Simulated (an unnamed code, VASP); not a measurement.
# Cross-check of GeP3 (GeP3 monolayer (from R-3m)) between VASP and the unnamed code, part 2 of 2

One calculation is typed for both programs; each brings its own data sets. How far apart do they land? Of the first pair: The structure shown is the start of the unnamed-code relaxation below; VASP solves that cell, so the two are compared at the walk's first step.

VASP 6.6.1 and the unnamed code.

So far: Starting point; the unnamed code: relaxation, PBEsol; VASP: single point, PBEsol, start cell, pair 1.

## Step 3: VASP: single point, PBEsol, start cell, pair 1 (continued)

Level of this step: PBEsol; plane waves and PAW (Ge_d, P) (VASP).

Numbers of over 12 decimals in the logs are rounded to 6 here.

Parts of OUTCAR (step 3):

```text
ion  position               nearest neighbor table
   1  1.000  1.000  0.455-   4 2.50   5 2.50   3 2.50
   2  0.333  0.667  0.504-   8 2.50   7 2.50   6 2.50
   3  0.363  0.182  0.499-   7 2.11   8 2.11   1 2.50
   4  0.818  0.637  0.499-   6 2.11   7 2.11   1 2.50
   5  0.818  0.182  0.499-   6 2.11   8 2.11   1 2.50
   6  0.970  0.485  0.460-   5 2.11   4 2.11   2 2.50
   7  0.515  0.485  0.460-   3 2.11   4 2.11   2 2.50
   8  0.515  0.030  0.460-   3 2.11   5 2.11   2 2.50

  LATTYP: Found a hexagonal cell.
 ALAT       =     7.0500000000
 C/A-ratio  =     3.7384156028

 Subroutine GETGRP returns: Found 12 space group operations
 (whereof  6 operations were pure point group operations)

The static configuration has the point symmetry C_3v.
 The point group associated with its full space group is D_3d.

 Found      7 irreducible k-points:

   k-points           NKPTS =      7   k-points in BZ     NKDIM =      7   number of bands    NBANDS=     37

   dimension x,y,z NGX =    48 NGY =   48 NGZ =  180
   dimension x,y,z NGXF=    96 NGYF=   96 NGZF=  360

   ENCUT  =  410.0 eV  30.13 Ry    5.49 a.u.  11.64 11.64 43.51*2*pi/ulx,y,z

   NELECT =      58.0000    total number of electrons

 k-points in reciprocal lattice and weights: Automatic mesh
   0.00000000  0.00000000  0.00000000       0.028
   0.16666667 -0.00000000  0.00000000       0.167
   0.33333333 -0.00000000  0.00000000       0.167
   0.50000000 -0.00000000  0.00000000       0.083
   0.16666667  0.16666667  0.00000000       0.167
   0.33333333  0.16666667  0.00000000       0.333
   0.33333333  0.33333333  0.00000000       0.056

 dipolmoment           0.000000      0.000000      0.000003 electrons x Angstroem

 average (electrostatic) potential at core
       1 -82.2680       2 -82.2680       3 -92.1363       4 -92.1363       5 -92.1363
       6 -92.1363       7 -92.1363       8 -92.1363

 E-fermi :  -3.5568

 k-point     1 :       0.0000    0.0000    0.0000
  band No.  band energies     occupation
    ...
     26      -4.7570      2.00000
     27      -4.7570      2.00000
     28      -4.6109      2.00000
     29      -4.6109      2.00000
     30      -3.7271      1.99960
     31      -2.4005      0.00000
     32      -2.0838      0.00000
     33      -2.0838      0.00000
     34      -1.5148      0.00000
     35      -0.2489      0.00000
    ...

 k-point     2 :       0.1667   -0.0000    0.0000
  band No.  band energies     occupation
    ...
     26      -4.7382      2.00000
     27      -4.6841      2.00000
     28      -4.4620      2.00000
     29      -4.3555      2.00000
     30      -3.6552      1.98550
     31      -2.2357      0.00000
     32      -1.7304      0.00000
     33      -1.5995      0.00000
     34      -1.0317      0.00000
     35      -0.2302      0.00000
    ...

 k-point     3 :       0.3333   -0.0000    0.0000
  band No.  band energies     occupation
    ...
     25      -6.0579      2.00000
     26      -4.9688      2.00000
     27      -4.5605      2.00000
     28      -4.1166      2.00000
     29      -3.8117      1.99999
     30      -3.5159      0.22895
     31      -2.1854      0.00000
     32      -1.3954      0.00000
     33      -0.6274      0.00000
     34      -0.5286      0.00000
    ...

  Total        1.1680051      1.1680051      3.0741323      0.0000000      0.0000000     -0.0000000
  in kB        1.6495663      1.6495662      4.3415777      0.0000000      0.0000000     -0.0000000
  external PRESSURE =       2.5469034 kB  Pullay stress =       0.0000000 kB

  energy-cutoff  :      410.00
  volume of cell :     1134.45
      direct lattice vectors                 reciprocal lattice vectors
     7.050000000  0.000000000  0.000000000     0.141843972  0.081893657  0.000000000
    -3.525000000  6.105479000  0.000000000     0.000000000  0.163787313  0.000000000
     0.000000000  0.000000000 26.355830000     0.000000000  0.000000000  0.037942269

 POSITION                                       TOTAL-FORCE (eV/Angst)
 -----------------------------------------------------------------------------------
      3.52500      6.10548     12.00000        -0.000000      0.000000      0.469266
     -0.00000      4.07032     13.27792        -0.000000      0.000000     -0.469266
      1.92112      1.10916     13.14880        -1.394010     -0.804832      1.244278
      3.52500      3.88715     13.14880        -0.000000      1.609664      1.244278
      5.12887      1.10916     13.14880         1.394010     -0.804832      1.244278
      5.12887      2.96116     12.12912         1.394010      0.804832     -1.244278
      1.92112      2.96116     12.12912        -1.394010      0.804832     -1.244278
      3.52500      0.18316     12.12912        -0.000000     -1.609664     -1.244278
 -----------------------------------------------------------------------------------
    total drift:                                0.000642      0.000371     -0.000300

  FREE ENERGIE OF THE ION-ELECTRON SYSTEM (eV)
  ---------------------------------------------------
  free  energy   TOTEN  =       -41.3050093804 eV

  energy  without entropy=      -41.2869335284  energy(sigma->0) =      -41.29597145

 vacuum level on the upper side and lower side of the slab         1.490         1.490

 total charge
# of ion       s       p       d       tot
------------------------------------------
    1        1.242   0.959  10.009  12.210
    2        1.242   0.959  10.009  12.210
    3        1.071   1.423   0.000   2.494
    4        1.071   1.423   0.000   2.494
    5        1.071   1.423   0.000   2.494
    6        1.071   1.423   0.000   2.494
    7        1.071   1.423   0.000   2.494
    8        1.071   1.423   0.000   2.494
--------------------------------------------------
tot          8.911  10.458  20.017  39.386

[... 3 further parts left out ...]
```

## Step 4: Differences

Known differences besides the potentials themselves: the unnamed code cuts the interaction across the vacuum, VASP repeats the sheet with a dipole correction (LDIPOL); the cutoff is 420 eV in the unnamed code and 410 eV in VASP; the unnamed code makes its cores anew for this functional, VASP keeps those of its PBE data sets. Total energies have different zeros and are not compared.

Forces (eV/Å; atoms numbered as in POSCAR):

```
atom        unnamed x, y, z           VASP x, y, z
 Ge1    0.000, 0.000, 0.449    0.000, 0.000, 0.469
 Ge2   0.000, 0.000, -0.449   0.000, 0.000, -0.469
  P3  -1.407, -0.812, 1.263  -1.394, -0.805, 1.244
  P4    0.000, 1.625, 1.263    0.000, 1.610, 1.244
  P5   1.407, -0.812, 1.263   1.394, -0.805, 1.244
  P6   1.407, 0.812, -1.263   1.394, 0.805, -1.244
  P7  -1.407, 0.812, -1.263  -1.394, 0.805, -1.244
  P8  0.000, -1.625, -1.263  0.000, -1.610, -1.244
```

The forces differ by 13 meV/Å r.m.s., which is 1.3 % of the r.m.s. force of 1.026 eV/Å (both taken over all components). Where the cell holds vacuum, a pressure given here is an average over it and none of the material.

## Step 5: unnamed code: relaxation, PBEsol

This run makes the geometry at which the two programs are then compared.

The structure compared here is the end of the unnamed-code relaxation.

This is the run of step 2 again, met here at its other cell.

## Step 6: VASP: single point, PBEsol, relaxed cell, pair 2

The same cell, functional, mesh and smearing now go to VASP, with its own data sets.

Input file INCAR:

```
SYSTEM = GeP3
PREC = Accurate
ENCUT = 410
EDIFF = 1E-06
NELM = 120
ISMEAR = -1
SIGMA = 0.02
LREAL = .FALSE.
ALGO = Normal
GGA = PS
NBANDS = 37
LORBIT = 11
LWAVE = .FALSE.
LCHARG = .FALSE.
ISIF = 2
LDIPOL = .TRUE.
IDIPOL = 3
DIPOL = 0.5 0.5 0.48
LVHAR = .TRUE.
LASPH = .TRUE.
GGA_COMPAT = .FALSE.
NELMDL = -8
KPAR = 2
```

Input file POSCAR:

```
GeP3
1.0
    6.8878039645      0.0000000000      0.0000000000
   -3.4439019822      5.9650132095      0.0000000000
    0.0000000000      0.0000000000     26.3558299655
Ge P
2 6
Direct
    0.9999999999      1.0000000000      0.4653795836
    0.3333333333      0.6666666666      0.4937219523
    0.3591633995      0.1795816997      0.5034264142
    0.8204183001      0.6408366004      0.5034264142
    0.8204183001      0.1795816997      0.5034264142
    0.9741699337      0.4870849668      0.4556751217
    0.5129150330      0.4870849668      0.4556751217
    0.5129150330      0.0258300662      0.4556751217
```

Input file KPOINTS:

```
Automatic mesh
0
Gamma
6 6 1
0 0 0
```

The projector-augmented-wave data sets are Ge_d and P (PBE family, release 64).

The run is started by

```
$ mpirun -np 2 vasp_std
```

Log:

```text
[banner, memory and clock lines left out]
running    2 mpi-ranks, on    1 nodes
[...]
[... a notice as in an earlier step ...]

 LDA part: xc-table for (Slater+PW92), standard interpolation
 POSCAR, INCAR and KPOINTS ok, starting setup
[...]
entering main loop
       N       E                     dE             d eps       ncg     rms          rms(c)
DAV:   1     0.373497885102E+03    0.37350E+03   -0.20275E+04   646   0.105E+03
DAV:   2     0.105896564626E+02   -0.36291E+03   -0.35657E+03   751   0.226E+02
DAV:   3    -0.407363376577E+02   -0.51326E+02   -0.51053E+02   684   0.101E+02
DAV:   4    -0.426509817107E+02   -0.19146E+01   -0.18927E+01   668   0.256E+01
[...]
DAV:  24    -0.421040079487E+02   -0.57276E-05   -0.14774E-07   423   0.955E-04    0.462E-04
DAV:  25    -0.421040125817E+02   -0.46330E-05   -0.17414E-07   424   0.989E-04    0.231E-04
DAV:  26    -0.421040130826E+02   -0.50093E-06   -0.73503E-09   334   0.506E-04
   1 F= -.42104013E+02 E0= -.42095569E+02  d E =-.168879E-01
```

Parts of OUTCAR (step 6):

```text
  Total       -0.2258307     -0.2258307     -0.2708961     -0.0000000     -0.0000000      0.0000000
  in kB       -0.3341371     -0.3341371     -0.4008154     -0.0000000     -0.0000000      0.0000000
  external PRESSURE =      -0.3563632 kB  Pullay stress =       0.0000000 kB

 POSITION                                       TOTAL-FORCE (eV/Angst)
 -----------------------------------------------------------------------------------
      6.88780      0.00000     12.26547        -0.000000     -0.000000      0.026100
      0.00000      3.97668     13.01245        -0.000000     -0.000000     -0.026100
      1.85539      1.07121     13.26822         0.000693      0.000400     -0.032180
      3.44390      3.82260     13.26822        -0.000000     -0.000800     -0.032180
      5.03242      1.07121     13.26822        -0.000693      0.000400     -0.032180
      5.03242      2.90547     12.00970        -0.000693     -0.000400      0.032180
      1.85539      2.90547     12.00970         0.000693     -0.000400      0.032180
      3.44390      0.15408     12.00970         0.000000      0.000800      0.032180
 -----------------------------------------------------------------------------------
    total drift:                                0.000001      0.000001      0.000393

  FREE ENERGIE OF THE ION-ELECTRON SYSTEM (eV)
  ---------------------------------------------------
  free  energy   TOTEN  =       -42.1040130826 eV

  energy  without entropy=      -42.0871251885  energy(sigma->0) =      -42.09556914

[... 1 part as in an earlier step ...]

[... 2 further parts left out ...]
[key lines of the parts left out:]
E-fermi :  -3.3963
```

## Step 7: Comparison

The largest component of a force difference here is 29 meV/Å. Where the cell holds vacuum, a pressure given here is an average over it and none of the material.

## Step 8: Outcome

```
r.m.s. force difference (single point, PBEsol, start cell, pair 1)   : 1.3 % of the r.m.s. force
r.m.s. force difference (single point, PBEsol, relaxed cell, pair 2) : 16 meV/Å
```

The r.m.s. force difference is 16 meV/Å (single point, PBEsol, relaxed cell, pair 2), beyond the 12 meV/Å picked in this series as the mark of a large difference. What causes the difference of the single point, PBEsol, relaxed cell, pair 2 pair stays open here. How closely two codes agree says nothing of how well the functional describes the real material.

[Lines on the potential files, build, host, timing and source positions are cut from VASP's logs without a mark.]

[Logs are printed without paths, hosts, clocks, repeated set-up lines and the standing remarks that a program may print on its own settings, such as how far it seeks lower states.]

[Hosts, paths, dates, database ids (printed as entryN), source tags and the programs' standing remarks are cut or masked in the printed files.]

[VASP runs that did not converge can be left out without a line of their own.]
